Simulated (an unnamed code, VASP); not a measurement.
# Cross-check of TlNiF3 between VASP and the unnamed code, part 2 of 3

Aim: how closely do two programs agree when they are given the same cell, functional and k mesh? The two relaxations start from unlike cells of this crystal (the structure described is the unnamed code's start), so only their ends are compared.

VASP 6.6.1 and the unnamed code.

So far: The structure; the unnamed code: relaxation of cell and atoms, PBE with D4.

## Step 3: VASP: relaxation of cell and atoms, PBE with D4

Level of this step: PBE with D4, spin-polarised from a ferromagnetic start; plane waves and PAW (Tl_d, Ni, F) (VASP).

Its own start cell and the same functional, mesh and smearing now go to VASP, with its own data sets.

Lines of VASP's logs that name or quote its potential files are left out.

INCAR

```
SYSTEM = TlNiF3
PREC = Accurate
ENCUT = 600
EDIFF = 1E-07
NELM = 200
ISMEAR = 0
SIGMA = 0.02
LREAL = .FALSE.
ALGO = Normal
GGA = PE
IVDW = 13
NBANDS = 32
ISPIN = 2
MAGMOM = -0 1.7 0.08 0.08 0.08
LASPH = .TRUE.
LMAXMIX = 4
LORBIT = 11
LWAVE = .FALSE.
LCHARG = .FALSE.
ISIF = 3
IBRION = 2
NSW = 80
EDIFFG = -0.005
GGA_COMPAT = .FALSE.
NELMIN = 4
KPAR = 2
```

POSCAR

```
TlNiF3
1.0
    4.1342459452      0.0000000000      0.0000000000
    0.0000000000      4.1342459452      0.0000000000
    0.0000000000      0.0000000000      4.1342459452
Tl Ni F
1 1 3
Direct
    0.5000000000      0.5000000000      0.5000000000
    0.0000000000      0.0000000000      0.0000000000
    0.5000000000      0.0000000000      0.0000000000
    0.0000000000      0.5000000000      0.0000000000
    0.0000000000      0.0000000000      0.5000000000
```

KPOINTS

```
Automatic mesh
0
Gamma
6 6 6
0 0 0
```

Potentials, in the order of the species: Tl_d, Ni and F (PBE family, release 64).

Run with:

```bash
$ mpirun -np 2 vasp_std
```

Numbers of over 12 decimals in the logs are rounded to 6 here.

Log:

```text
[banner, memory and clock lines left out]
running    2 mpi-ranks, on    1 nodes
 distrk:  each k-point on    1 cores,    2 groups
 distr:  one band on    1 cores,    1 groups

 POSCAR found type information on POSCAR TlNiF
 POSCAR found :  3 types and       5 ions
 LDA part: xc-table for (Slater+PW92), standard interpolation
 POSCAR, INCAR and KPOINTS ok, starting setup
 FFT: planning ... GRIDC
 FFT: planning ... GRID_SOFT
 FFT: planning ... GRID
 WAVECAR not read
 entering main loop
       N       E                     dE             d eps       ncg     rms          rms(c)
DAV:   1     0.417394859986E+03    0.41739E+03   -0.24287E+04  2568   0.163E+03
DAV:   2     0.109233353655E+02   -0.40647E+03   -0.37640E+03  2808   0.407E+02
DAV:   3    -0.245165974736E+02   -0.35440E+02   -0.34970E+02  2976   0.125E+02
DAV:   4    -0.250600198550E+02   -0.54342E+00   -0.54315E+00  2864   0.159E+01
DAV:   5    -0.250727223088E+02   -0.12702E-01   -0.12702E-01  3232   0.249E+00    0.154E+01
DAV:   6    -0.218729412931E+02    0.31998E+01   -0.23333E+01  3328   0.474E+01    0.163E+01
DAV:   7    -0.217388229232E+02    0.13412E+00   -0.23532E+00  3272   0.287E+01    0.776E+00
DAV:   8    -0.217294410183E+02    0.93819E-02   -0.41583E-01  3280   0.525E+00    0.469E+00
DAV:   9    -0.217097359582E+02    0.19705E-01   -0.30595E-02  3272   0.231E+00    0.597E-01
DAV:  10    -0.217112293884E+02   -0.14934E-02   -0.12304E-02  3464   0.120E+00    0.162E-01
DAV:  11    -0.217115266834E+02   -0.29729E-03   -0.14121E-03  3088   0.366E-01    0.977E-02
DAV:  12    -0.217116430471E+02   -0.11636E-03   -0.76534E-05  3000   0.711E-02    0.550E-02
DAV:  13    -0.217116977506E+02   -0.54704E-04   -0.30431E-05  2776   0.429E-02    0.130E-02
DAV:  14    -0.217116994315E+02   -0.16809E-05   -0.51724E-06  3120   0.165E-02    0.361E-03
DAV:  15    -0.217116997702E+02   -0.33867E-06   -0.49452E-07  2544   0.546E-03    0.173E-03
DAV:  16    -0.217116998137E+02   -0.43527E-07   -0.86837E-08  2400   0.256E-03
   1 F= -.23021922E+02 E0= -.23021922E+02  d E =-.230219E+02  mag=     2.0000
[...]
2 F= -.23007118E+02 E0= -.23007118E+02  d E =0.148040E-01  mag=     2.0000
[...]
3 F= -.23025323E+02 E0= -.23025323E+02  d E =-.340104E-02  mag=     2.0000
 curvature:  -0.20 expect dE=-0.264E-04 dE for cont linesearch -0.264E-04
 ZBRENT: interpolating
 opt :   0.2541  next Energy=   -23.025340 (dE=-0.342E-02)
 bond charge predicted
       N       E                     dE             d eps       ncg     rms          rms(c)
DAV:   1    -0.217144267553E+02   -0.12733E-04   -0.20238E-03  2944   0.396E-01    0.818E-02
DAV:   2    -0.217143153121E+02    0.11144E-03   -0.32157E-04  2936   0.143E-01    0.247E-02
DAV:   3    -0.217143081923E+02    0.71198E-05   -0.18932E-05  2888   0.601E-02    0.161E-02
DAV:   4    -0.217143072830E+02    0.90929E-06   -0.29732E-06  3072   0.196E-02    0.809E-03
DAV:   5    -0.217143072157E+02    0.67310E-07   -0.34392E-07  2672   0.539E-03
   4 F= -.23025343E+02 E0= -.23025343E+02  d E =-.342176E-02  mag=     2.0000
 curvature:  -0.13 expect dE=-0.653E-06 dE for cont linesearch -0.653E-06
 trial: gam= 0.00000 g(F)=  0.414E-66 g(S)=  0.514E-05 ort =-0.392E-03 (trialstep = 0.851E+00)
 search vector abs. value=  0.514E-05
 reached required accuracy - stopping structural energy minimisation
```

From OUTCAR (step 3):

```text
ion  position               nearest neighbor table
   1  0.500  0.500  0.500-   3 2.92   4 2.92   5 2.92   3 2.92   4 2.92   3 2.92   5 2.92   3 2.92
                             4 2.92   5 2.92   4 2.92   5 2.92   2 3.58   2 3.58   2 3.58   2 3.58
   2  0.000  0.000  0.000-   3 2.07   4 2.07   5 2.07   5 2.07   4 2.07   3 2.07   1 3.58   1 3.58
                             1 3.58   1 3.58   1 3.58   1 3.58   1 3.58   1 3.58
   3  0.500  0.000  0.000-   2 2.07   2 2.07   1 2.92   1 2.92   1 2.92   1 2.92
   4  0.000  0.500  0.000-   2 2.07   2 2.07   1 2.92   1 2.92   1 2.92   1 2.92
   5  0.000  0.000  0.500-   2 2.07   2 2.07   1 2.92   1 2.92   1 2.92   1 2.92

  LATTYP: Found a simple cubic cell.
 ALAT       =     4.1342459452

 Subroutine GETGRP returns: Found 48 space group operations
 (whereof 48 operations were pure point group operations)

The static configuration has the point symmetry O_h .

 Found     20 irreducible k-points:

   k-points           NKPTS =     20   k-points in BZ     NKDIM =     20   number of bands    NBANDS=     32

   dimension x,y,z NGX =    36 NGY =   36 NGZ =   36
   dimension x,y,z NGXF=    72 NGYF=   72 NGZF=   72

   ENCUT  =  600.0 eV  44.10 Ry    6.64 a.u.   8.26  8.26  8.26*2*pi/ulx,y,z

   NELECT =      44.0000    total number of electrons

 k-points in reciprocal lattice and weights: Automatic mesh
   0.00000000  0.00000000  0.00000000       0.005
   0.16666667  0.00000000  0.00000000       0.028
   0.33333333  0.00000000  0.00000000       0.028
   0.50000000  0.00000000  0.00000000       0.014
   0.16666667  0.16666667  0.00000000       0.056
   0.33333333  0.16666667  0.00000000       0.111
   0.50000000  0.16666667  0.00000000       0.056
   0.33333333  0.33333333  0.00000000       0.056
   0.50000000  0.33333333  0.00000000       0.056
[...]
0.50000000  0.50000000  0.33333333       0.028
   0.50000000  0.50000000  0.50000000       0.005

 average (electrostatic) potential at core
       1 -84.3320       2 -88.6731       3 -75.5668       4 -75.5668       5 -75.5668

 E-fermi :   2.9673

 spin component 1
 k-point     1 :       0.0000    0.0000    0.0000
  band No.  band energies     occupation
    ...
     19       0.1517      1.00000
     20       0.1518      1.00000
     21       0.8764      1.00000
     22       0.8766      1.00000
     23       0.8766      1.00000
     24       8.2210      0.00000
     25      10.8456      0.00000
     26      10.8456      0.00000
     27      10.8456      0.00000
     28      14.0033      0.00000
    ...

 k-point     2 :       0.1667    0.0000    0.0000
  band No.  band energies     occupation
    ...
     19       0.2797      1.00000
     20       0.8758      1.00000
     21       0.8923      1.00000
     22       1.0764      1.00000
     23       1.0766      1.00000
     24       8.1173      0.00000
     25      10.1506      0.00000
     26      10.7668      0.00000
     27      10.7668      0.00000
     28      14.2555      0.00000
    ...

 k-point     3 :       0.3333    0.0000    0.0000
  band No.  band energies     occupation
    ...
     19       0.8742      1.00000
     20       1.0128      1.00000
     21       1.3639      1.00000
     22       1.3640      1.00000
     23       1.7127      1.00000
     24       7.1066      0.00000
     25      10.4228      0.00000
     26      10.6033      0.00000
     27      10.6033      0.00000
     28      14.8540      0.00000
    ...

 k-point     4 :       0.5000    0.0000    0.0000
  band No.  band energies     occupation
    ...
     19       0.8734      1.00000
     20       1.3222      1.00000
     21       1.4813      1.00000
     22       1.4815      1.00000
     23       2.1283      1.00000
     24       6.4160      0.00000
     25      10.5189      0.00000
     26      10.5189      0.00000
     27      11.0025      0.00000
     28      14.6063      0.00000
    ...

 k-point     5 :       0.1667    0.1667    0.0000
  band No.  band energies     occupation
    ...
     19       0.8529      1.00000
     20       1.0099      1.00000
     21       1.0696      1.00000
     22       1.0874      1.00000
     23       1.3430      1.00000
     24       8.0827      0.00000
     25       9.6507      0.00000
     26      10.5946      0.00000
     27      10.6848      0.00000
     28      14.8449      0.00000
    ...

 k-point     6 :       0.3333    0.1667    0.0000
  band No.  band energies     occupation
    ...
     19       1.0829      1.00000
     20       1.2055      1.00000
     21       1.3681      1.00000
     22       1.4931      1.00000
     23       1.8998      1.00000
     24       7.2989      0.00000
     25       9.4425      0.00000
     26      10.5157      0.00000
     27      10.8415      0.00000
     28      14.8593      0.00000
    ...

  DFT-D4 for vdW energy calculation

  Edisp (eV):   -1.31104

  Total      -0.01333    -0.01333    -0.01333    -0.00000     0.00000     0.00000
  in kB      -0.29997    -0.29997    -0.29997    -0.00000     0.00000     0.00000
  external pressure =       -0.30 kB  Pullay stress =        0.00 kB

  energy-cutoff  :      600.00
  volume of cell :       71.19
      direct lattice vectors                 reciprocal lattice vectors
     4.144535919  0.000000000  0.000000000     0.241281538  0.000000000 -0.000000000
    -0.000000000  4.144535919 -0.000000000     0.000000000  0.241281538 -0.000000000
     0.000000000  0.000000000  4.144535919    -0.000000000  0.000000000  0.241281538

 POSITION                                       TOTAL-FORCE (eV/Angst)
 -----------------------------------------------------------------------------------
      2.07227      2.07227      2.07227        -0.000000      0.000000      0.000000
      0.00000      0.00000      0.00000         0.000000     -0.000000      0.000000
      2.07227      0.00000      0.00000         0.000000     -0.000000      0.000000
     -0.00000      2.07227     -0.00000         0.000000     -0.000000      0.000000
      0.00000      0.00000      2.07227         0.000000      0.000000      0.000000
 -----------------------------------------------------------------------------------
    total drift:                                0.000000      0.000000     -0.000000

  FREE ENERGIE OF THE ION-ELECTRON SYSTEM (eV)
  ---------------------------------------------------
  free  energy   TOTEN  =       -23.0253433309 eV

  energy  without entropy=      -23.0253433309  energy(sigma->0) =      -23.02534333

 reached required accuracy - stopping structural energy minimisation

 total charge
# of ion       s       p       d       tot
------------------------------------------
    1        1.344   0.090   9.683  11.117
    2        0.260   0.309   8.084   8.653
    3        1.732   4.333   0.000   6.065
    4        1.732   4.333   0.000   6.065
    5        1.732   4.333   0.000   6.065
--------------------------------------------------
tot          6.801  13.398  17.767  37.965

 magnetization (x)
# of ion       s       p       d       tot
------------------------------------------
    1        0.000  -0.001  -0.000  -0.001
    2        0.012   0.012   1.719   1.743
    3        0.005   0.072   0.000   0.077
    4        0.005   0.072   0.000   0.077
    5        0.005   0.072   0.000   0.077
--------------------------------------------------
tot          0.028   0.226   1.719   1.973

[... 6 further parts left out ...]
```

The cell holds one magnetic atom, so no antiferromagnetic order fits into it. The run keeps the 48 symmetry operations of its start, so it cannot find a distortion of lower symmetry.

## Step 4: Differences

Known differences besides the potentials themselves: VASP starts from the moments at which the unnamed code ended; the data sets hold 52 valence electrons in the unnamed code (on its default PAW (the set named soft_2) files) and 44 in VASP; the cutoff is 420 eV in the unnamed code and 600 eV in VASP; the unnamed code adds a Pulay correction to the stress that steers its cell, VASP none; site moments are counted in spheres of each program's own size. Total energies have different zeros and are not compared.

Compared:

```tsv
quantity	unnamed code	VASP	difference
volume (Å³)	71.28	71.19	+0.12 %
edge a after relaxation, in the typed setting (Å)	4.146	4.144	+0.04 %
total moment (μB)	2.00	2.00	0.00
moment on Ni2 (μB)	1.70	1.74	-0.05
moment on F3 (μB)	0.08	0.08	0.00
moment on F4 (μB)	0.08	0.08	0.00
moment on F5 (μB)	0.08	0.08	0.00
```

## Step 5: unnamed code: relaxation of cell and atoms, BLYP with D3(BJ)

The relaxed volume is the usual yardstick between codes: in a stiff, nearly cubic crystal its relative difference is about their pressure difference at one cell divided by the bulk modulus.

The two relaxations start from unlike cells of this crystal, so only their ends are compared.

input.yaml

```yaml
crystal:
  lattice:
    - [4.0873575233, 0.0, 0.0]
    - [0.0, 4.0873575233, 0.0]
    - [0.0, 0.0, 4.0873575233]
  atoms:
    - { symbol: Tl, position: [0.5, 0.5, 0.5] }
    - { symbol: Ni, position: [0.0, 0.0, 0.0], spin: 2.0 }
    - { symbol: F, position: [0.5, 0.0, 0.0] }
    - { symbol: F, position: [0.0, 0.5, 0.0] }
    - { symbol: F, position: [0.0, 0.0, 0.5] }
kpoints:
  mp_grid: { grid: [6, 6, 6] }
hamiltonian:
  xc: blyp
  dispersion: d3bj
scf:
  occupations: { method: gaussian, width: 0.02 }
output:
  forces: true
  stress: true
  eigenvalues: true
  populations: true
magnetization:
  spin_polarized: true
relax:
  adjacent_minimum: "off"
  f_tol: 0.005
  max_steps: 60
  cell: { stress_tol: 0.03 }
```

Run with:

```bash
$ dft run input.yaml --threads 4 --pin off --max-ram 16384MiB --backend cpu --events-out ev --progress --plain --runs-dir out
```

Log:

```text
[...]
Crystal: 5 atoms, lattice volume = 68.285 Å³
Basis set: ecut = 420 eV, 1357 PW (Γ), exchange–correlation on 60×60×60 points (8 copies of the dense FFT grid, shifted against one another)
Bands: 33, of which v1, the nominal top of the filled ones, is band 26 counted from 1 (25 counted from 0)
Symmetry: 48 space group operations
[...]
- { symbol: F, position: [0.500000, 0, 0] }
    - { symbol: F, position: [0, 0.500000, 0] }
    - { symbol: F, position: [0, 0, 0.500000] }
--- Löwdin populations: 5 sites ---
  site symbol       q [e]    m [muB]
     0     Tl     12.5100    -0.0025
     1     Ni     16.6461     1.7199
     2      F      7.5742     0.0934
     3      F      7.5742     0.0934
     4      F      7.5742     0.0934
  spilling = 0.002335 (of n_electrons = 52.000000)
[key lines of the parts left out:]
SCF converged after 7 iterations
Magnetization: 2.0000 μB (27.0000 up, 25.0000 down)
Free energy (F): -19755.476805 eV
Fermi energy:    6.018960 eV
P = ⅓ Tr σ = 0.0022 GPa (0.022 kbar)
```

Wall time 38 s (4 threads of Arm Neoverse V1, shared host); peak memory 0.46 GiB.

(Continued in part 3 of 3.)

[Lines on the potential files, build, host, timing and source positions are cut from VASP's logs without a mark.]

[Logs are printed without paths, hosts, clocks, repeated set-up lines and the standing remarks that a program may print on its own settings, such as how far it seeks lower states.]

[Hosts, paths, dates, database ids (printed as entryN), source tags and the programs' standing remarks are cut or masked in the printed files.]

[VASP runs that did not converge can be left out without a line of their own.]
